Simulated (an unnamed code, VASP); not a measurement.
# Cross-check of MnSb between VASP and the unnamed code, part 2 of 2

Wanted: the spread between two codes on one cell, functional and k mesh.  The structure shown is frame 72 of VASP's trajectory.

VASP 6.6.1 and the unnamed code.

So far: Starting point; VASP: dynamics, PBE.

## 3. The unnamed code: single point, PBE

Level of this step: the unnamed code beside VASP: Kohn-Sham DFT, plane waves, PBE (unnamed code).

The unnamed code runs on its default PAW (the set named soft_2) files.

The same cell, functional, mesh and smearing now go to the unnamed code, which takes its cutoff from its data sets.

input.yaml reads:

```yaml
crystal:
  lattice:
    - [-6.221956, 3.592248, 5.661884]
    - [6.221956, -3.592248, 5.661884]
    - [6.221956, 10.77674, -16.98565]
  atoms:
    - { symbol: Sb, position: [0.5663731571, 0.7552213488, 0.1342336494] }
    - { symbol: Sb, position: [0.1905009051, 0.2145096731, 0.1688209467] }
    - { symbol: Sb, position: [0.0778703401, 0.9291789192, 0.3784555015] }
    - { symbol: Sb, position: [0.74877089, 0.3024528164, 0.399396366] }
    - { symbol: Sb, position: [0.4679842714, 0.6500240938, 0.4647974423] }
    - { symbol: Sb, position: [0.9015842902, 0.1265068345, 0.4952243034] }
    - { symbol: Sb, position: [0.0463180608, 0.6974002598, 0.6625841142] }
    - { symbol: Sb, position: [0.4723696161, 0.1939813909, 0.645994007] }
    - { symbol: Sb, position: [0.424853921, 0.660395032, 0.8120476215] }
    - { symbol: Sb, position: [0.1116409671, 0.2471165957, 0.8540511375] }
    - { symbol: Sb, position: [0.032539592, 0.602775551, 0.998029551] }
    - { symbol: Sb, position: [0.6368751935, 0.3503086589, 0.0242871164] }
    - { symbol: Sb, position: [0.6256554497, 0.4779487262, 0.2066171048] }
    - { symbol: Sb, position: [0.0240420173, 0.8865633347, 0.1783626104] }
    - { symbol: Sb, position: [0.8658329729, 0.254910954, 0.2067616552] }
    - { symbol: Sb, position: [0.3241248151, 0.7235078281, 0.3049589978] }
    - { symbol: Sb, position: [0.5852992597, 0.421861901, 0.5804743805] }
    - { symbol: Sb, position: [0.9931250558, 0.7960902279, 0.5035011546] }
    - { symbol: Sb, position: [0.8817066948, 0.1931603995, 0.6681050065] }
    - { symbol: Sb, position: [0.4878625734, 0.764190582, 0.6455079863] }
    - { symbol: Sb, position: [0.4894257637, 0.288969731, 0.8254511306] }
    - { symbol: Sb, position: [0.8618470566, 0.7231712528, 0.8552863038] }
    - { symbol: Sb, position: [0.9898406805, 0.258591334, 0.0131081382] }
    - { symbol: Sb, position: [0.289853065, 0.76095268, 0.9492824964] }
    - { symbol: Mn, position: [0.3063392443, 0.2871302482, 0.0174334467] }
    - { symbol: Mn, position: [0.8052524937, 0.7935294696, 0.9956394967] }
    - { symbol: Mn, position: [0.7722786571, 0.0272039033, 0.0257951575] }
    - { symbol: Mn, position: [0.390116465, 0.870817614, 0.2028250604] }
    - { symbol: Mn, position: [0.0634505491, 0.2174144095, 0.3344465366] }
    - { symbol: Mn, position: [0.4673155398, 0.7075070387, 0.224232229] }
    - { symbol: Mn, position: [0.6199345906, 0.1270912983, 0.5087874134] }
    - { symbol: Mn, position: [0.1246435749, 0.4649910467, 0.4444811255] }
    - { symbol: Mn, position: [0.1915539367, 0.2106467783, 0.6656146684] }
    - { symbol: Mn, position: [0.8946296139, 0.8409168664, 0.7625321285] }
    - { symbol: Mn, position: [0.644235022, 0.0819099408, 0.8287764994] }
    - { symbol: Mn, position: [0.2019259693, 0.99222654, 0.902213809] }
    - { symbol: Mn, position: [0.2558114896, 0.0577137139, 0.0516152066] }
    - { symbol: Mn, position: [0.6076117565, 0.6195985826, 0.9995833297] }
    - { symbol: Mn, position: [0.4999442272, 0.0565164629, 0.1631274857] }
    - { symbol: Mn, position: [0.9383319246, 0.5646163547, 0.2209189413] }
    - { symbol: Mn, position: [0.8390076436, 0.0583567187, 0.3385986185] }
    - { symbol: Mn, position: [0.5706452338, 0.3264501631, 0.2684927674] }
    - { symbol: Mn, position: [0.3964245194, 0.9215376685, 0.4755961134] }
    - { symbol: Mn, position: [0.2040770404, 0.3287945613, 0.5096689968] }
    - { symbol: Mn, position: [0.0484536425, 0.0029399697, 0.6698604216] }
    - { symbol: Mn, position: [0.4523857776, 0.4953817141, 0.6698332767] }
    - { symbol: Mn, position: [0.4674673646, 0.9952631199, 0.8465394216] }
    - { symbol: Mn, position: [0.8910942944, 0.3930677427, 0.81579913] }
hamiltonian:
  xc: pbe
  pseudopotentials: { kind: paw }
kpoints:
  mp_grid: { grid: [2, 2, 2] }
scf:
  occupations: { method: fermi_dirac, width: 0.0259 }
  n_extra_bands: 16
output:
  forces: true
  stress: true
  eigenvalues: true
  write_density: true
  write_potential: true
  elf: true
  volumetric_format: npy
```

On the command line:

```
$ dft run input.yaml --threads 8 --pin off --max-ram 18432MiB --backend cpu --events-out ev --progress --plain --runs-dir out
```

Numbers of over 12 decimals in the logs are rounded to 6 here.

What it wrote:

```text
scf.n_extra_bands = 16 over 360 filled bands (N_el = 720.0): the run solves 376 bands
Engine: dft, aarch64-unknown-linux-gnu
Pseudopotentials: kind: paw
Pseudopotential: Sb, paw, valence charge 15, recommended cutoff 420 eV (normal), Sb.paw
Pseudopotential: Mn, paw, valence charge 15, recommended cutoff 420 eV (normal), Mn.paw
Functional definition: PBE
  parameter kappa = 0.804
  parameter beta = 0.066725
  exchange = pbe_x(kappa = kappa, mu = beta*pi^2/3)
  correlation = pbe_c(beta = beta)
Crystal: 48 atoms, lattice volume = 1012.381 Å³
Basis set: ecut = 420 eV, 19783 PW (Γ), exchange–correlation on 128×128×288 points (8 copies of the dense FFT grid, shifted against one another)
Bands: 376, of which v1, the nominal top of the filled ones, is band 360 counted from 1 (359 counted from 0)
Symmetry: 1 space group operations
Space group: P1 (ITA 1), of the structure as read, at distance tolerance 1.0e-4 Å
k-points: 8
Non-local potential: Sb, projectors of the file, l = 0: 2, l = 1: 2, l = 2: 2, l = 3: 2
Non-local potential: Mn, projectors of the file, l = 0: 3, l = 1: 2, l = 2: 3, l = 3: 1
PAW form: soft (Blöchl's): semilocal exchange-correlation on the pseudo side does not see the compensation charge
PAW one-centre angular grid: Sb, 590 points (default); XC on 64 Gauss nodes
PAW one-centre angular grid: Mn, 590 points (default); XC on 64 Gauss nodes
Initial density: superposition of atomic densities (neutral atoms: chi_scale 0, normalization atom), corrected by the library's trained network
Initial wavefunctions: pseudopotential atomic-orbital guess
Functional: x = pbe(κ = 0.804, μ = 0.219515), c = pbe(β = 0.066725)
SCF iter   1: F=—  HF=-249174.816906 eV  |F-HF|=—  |Δ(HF+E_count)|=         —  Δρ=2.30e-2  dr2=9.14e0  ethr=1.77e-3  ⟨swp⟩=6.0  Hψ=11530  notcnv=0
preconditioner: auto → LDOS  [metal: Δε(μ)=0.019 eV  Ē_g=3.699 eV  σ=0.026 eV  W_gap=0.18  n_scr=290 (ndim 8)  ℏωp=19.8 eV  f_vac=0.018  D(μ)=59.19/eV (n_scr^D=586)  β→1.0]
SCF iter   2: F=—  HF=-249174.668184 eV  |F-HF|=—  |Δ(HF+E_count)|=   1.49e-1  Δρ=1.46e-2  dr2=1.88e0  ethr=1.27e-3  ⟨swp⟩=2.0  Hψ=3913  notcnv=0
SCF iter   3: F=—  HF=-249174.557691 eV  |F-HF|=—  |Δ(HF+E_count)|=   1.10e-1  Δρ=6.82e-3  dr2=5.04e-1  ethr=2.61e-4  ⟨swp⟩=5.9  Hψ=5949  notcnv=0
SCF iter   4: F=—  HF=-249174.531070 eV  |F-HF|=—  |Δ(HF+E_count)|=   2.66e-2  Δρ=1.55e-3  dr2=3.29e-2  ethr=7.00e-5  ⟨swp⟩=3.0  Hψ=3693  notcnv=0  defer=1
SCF iter   5: F=—  HF=-249174.530121 eV  |F-HF|=—  |Δ(HF+E_count)|=   9.49e-4  Δρ=6.96e-4  dr2=6.53e-3  ethr=4.57e-6  ⟨swp⟩=2.0  Hψ=5059  notcnv=0
SCF iter   6: F=—  HF=-249174.530113 eV  |F-HF|=—  |Δ(HF+E_count)|=   7.25e-6  Δρ=1.89e-4  dr2=4.98e-4  ethr=9.07e-7  ⟨swp⟩=1.9  Hψ=5198  notcnv=0
SCF iter   7: F=—  HF=-249174.530126 eV  |F-HF|=—  |Δ(HF+E_count)|=   1.28e-5  Δρ=5.47e-5  dr2=3.10e-5  ethr=6.92e-8  ⟨swp⟩=2.0  Hψ=5852  notcnv=0
SCF iter   8: F=—  HF=-249174.529731 eV  |F-HF|=—  |Δ(HF+E_count)|=   3.95e-4  Δρ=2.40e-5  dr2=6.17e-6  ethr=4.31e-9  ⟨swp⟩=2.0  Hψ=4791  notcnv=0
SCF iter   9: F=—  HF=-249174.529731 eV  |F-HF|=—  |Δ(HF+E_count)|=   3.27e-7  Δρ=1.01e-5  dr2=1.27e-6  ethr=8.57e-10  ⟨swp⟩=2.0  Hψ=4979  notcnv=0
SCF iter  10: F=—  HF=-249174.529731 eV  |F-HF|=—  |Δ(HF+E_count)|=   1.69e-9  Δρ=3.60e-6  dr2=1.92e-7  ethr=1.76e-10  ⟨swp⟩=2.0  Hψ=4179  notcnv=0
SCF iter  11: F=-249174.529731 eV  HF=-249174.529731 eV  |F-HF|=3.27e-8  |Δ(HF+E_count)|=   3.52e-9  Δρ=1.80e-6  dr2=4.03e-8  ethr=1.39e-11  ⟨swp⟩=9.2  Hψ=23153  notcnv=0
SCF 1 converged in 11 iterations: F = -249174.529731 eV  dr2 = 4.03e-8
  greatest PAW one-centre occupation: 1.000 electrons in one spin orbital (limit 2), on the Mn atom at site 34 (counted from 0), in its partial waves of l = 1
SCF converged after 11 iterations
Free energy (F): -249174.529731 eV
Harris-Foulkes:  -249174.529731 eV  (|F-HF|=3.27e-8)
Internal energy: -249174.388853 eV  (E = F + TS)
E sigma→0 (E₀):  -249174.459292 eV
Entropy (-TS):   -0.140878 eV (-2.935 meV/atom)
Fermi energy:    12.076577 eV
--- Per-component energies (eV) ---
  E_band       = -9915.517961
  E_kinetic    = 12385.686094
  E_local      = -99318.917836  (includes V_loc(G=0)·N_el)
  E_nonlocal   = 14522.120782
  E_hartree    = 43721.375525
  E_xc         = -6054.971599
  E_vxc        = -5810.002550  (∫ρ·V_xc dr)
  E_paw        = -141058.059105  (= ΣΔE_a)
  E_vpaw       = -19137.149019  (= ΣTr[D̂ρ^β])
  E_aug_tail   = -0.000266  (compensation charges beyond the density's cutoff)
  E_ewald      = -73371.622448
  E_smearing   = -0.140878  (= −TS)
  E_closure    = 0.000000  (closes the sum)
  Σ components = -249174.529731   (vs F -249174.529731, Δ=0.00e0)
--- Forces (eV/Å), atoms counted from 1 ---
  atom   1  Sb    -0.41402867     0.00514379     0.27546095
  atom   2  Sb    -0.00127641     0.10550588    -0.73077865
  atom   3  Sb    -0.02541332    -0.33397814     0.70083377
  atom   4  Sb     0.33192983    -0.23003362    -0.45878949
  atom   5  Sb     0.10814144     0.09909882    -0.37629120
  atom   6  Sb    -0.30706172     0.20091403     0.01023302
  atom   7  Sb     0.91186813     0.34928939    -0.23226228
  atom   8  Sb    -0.04955335     0.18694516     0.04261808
  atom   9  Sb    -0.56606098    -0.02123195     0.29542639
  atom  10  Sb    -0.24676685     0.08477859    -0.13403527
  atom  11  Sb     0.20904185     0.00042314     0.27626739
  atom  12  Sb     0.09365826    -0.09900309    -0.43516619
  atom  13  Sb    -0.00109488    -0.07172889     0.36230653
  atom  14  Sb    -0.17181526     0.32948368     0.17588889
  atom  15  Sb    -0.09211161    -0.24699551    -0.04550016
  atom  16  Sb     0.09357382    -0.29195409     0.32384537
  atom  17  Sb    -0.18307833    -0.01353381     0.12029846
  atom  18  Sb    -0.11492429    -0.26393078    -0.40604648
  atom  19  Sb     0.38376385    -0.22417079     0.27446575
  atom  20  Sb     0.76456780     0.69715684     0.16844742
  atom  21  Sb     0.42136371     0.21466815    -0.38992984
  atom  22  Sb    -0.19311935     0.12052356    -0.22610337
  atom  23  Sb    -0.37604976     0.38731303     0.25785869
  atom  24  Sb     0.07126640    -0.16775347     0.52599073
[...]
atom  41  Mn    -0.02891640    -0.00736925    -0.28257913
  atom  42  Mn     0.56709095     0.02687276    -0.16504198
  atom  43  Mn    -0.17334930    -0.33921538    -0.41689573
  atom  44  Mn    -0.23711682     0.17053887     0.06409474
  atom  45  Mn     0.04191216    -0.06747333    -0.15410052
  atom  46  Mn     0.22553697     0.07289082     0.02952689
  atom  47  Mn    -0.29780701     0.22061293    -0.62161620
  atom  48  Mn    -0.05876953    -0.04381340     0.03220088
  max |Σ_I F_I| component: 2.45e-4 eV/Å
--- Stress (GPa, compression-positive) ---
       -3.563719       0.002007       0.324603
        0.002007      -3.259945      -0.698695
        0.324603      -0.698694      -4.683151
  P = ⅓ Tr σ = -3.8356 GPa (-38.356 kbar)
--- Band table (eV; the first three rows and the last of 8) ---
  k-point 0: bands = [... 356 lower, 11.9972, 12.0052, 12.0418, 12.0944, 12.1023, 12.1359, 12.1569, 12.2106, ... 12 higher]
  k-point 1: bands = [... 356 lower, 11.9731, 11.9867, 12.0131, 12.0566, 12.0685, 12.1194, 12.1504, 12.1631, ... 12 higher]
  k-point 2: bands = [... 356 lower, 11.9898, 12.0271, 12.0434, 12.0764, 12.0831, 12.1331, 12.1793, 12.1897, ... 12 higher]
  k-point 7: bands = [... 356 lower, 11.9639, 11.9835, 12.0056, 12.0340, 12.0774, 12.1034, 12.1434, 12.1747, ... 12 higher]
```

Run time: 2.1 min. Hardware: 8 threads of Arm Neoverse N1, shared host; peak memory 13 GiB; 16 min of CPU time.

In the SCF lines HF is the Harris–Foulkes energy and dr2 the Hartree energy of the density residual, in eV; the loop may stop once dr2 is under the threshold and the program's other checks hold. Hψ counts applications of the Hamiltonian.

The run ends at a pressure of -3.84 GPa, with forces up to 1.0 eV/Å.

## 4. Comparison

Known differences besides the PAW data sets themselves: the data sets hold 720 valence electrons in the unnamed code (default PAW (the set named soft_2) files) and 288 in VASP; the cutoff is 420 eV in the unnamed code and 230 eV in VASP (PREC = Normal, projectors in real space); VASP leaves aspherical gradient terms in its spheres out (LASPH is not set), the unnamed code keeps them. Total energies have different zeros and are not compared.

Forces on 10 of the 48 atoms, picked by the larger force of the two programs (eV/Å; atoms numbered as in POSCAR):

```
atom         unnamed x, y, z            VASP x, y, z
 Sb2   -0.001, 0.106, -0.731   -0.022, 0.118, -0.707
 Sb3   -0.025, -0.334, 0.701   -0.030, -0.320, 0.700
 Sb7    0.912, 0.349, -0.232    0.910, 0.347, -0.222
Sb20     0.765, 0.697, 0.168     0.766, 0.678, 0.166
Mn29  -0.588, -0.576, -0.257  -0.125, -0.441, -0.448
Mn32    0.643, 0.031, -0.148    0.136, 0.049, -0.211
Mn34    0.271, -0.624, 0.237    0.262, -0.369, 0.219
Mn36   -0.743, 0.566, -0.127   -0.405, 0.376, -0.056
Mn39   -0.637, -0.004, 0.195   -0.156, -0.048, 0.220
Mn47   -0.298, 0.221, -0.622   -0.442, 0.255, -0.207
```

The forces differ by 139 meV/Å r.m.s., which is 54.3 % of the r.m.s. force of 0.26 eV/Å (both taken over all components).

## 5. Outcome

```
r.m.s. force difference (single point, PBE) : 54 % of the r.m.s. force
```

The r.m.s. force difference is 54 % of the r.m.s. force (single point, PBE), beyond the 3 % picked in this series as the mark of a large difference. No further run finished for the single point, PBE pair; the unlike valence counts (720 against 288 electrons) are a candidate cause, untested here. 2 further runs on this material are not shown. Differences of this kind measure data sets and numerical settings, not the functional's error against experiment.

[Lines on the potential files, build, host, timing and source positions are cut from VASP's logs without a mark.]

[Logs are printed without paths, hosts, clocks, repeated set-up lines and the standing remarks that a program may print on its own settings, such as how far it seeks lower states.]

[Hosts, paths, dates, database ids (printed as entryN), source tags and the programs' standing remarks are cut or masked in the printed files.]
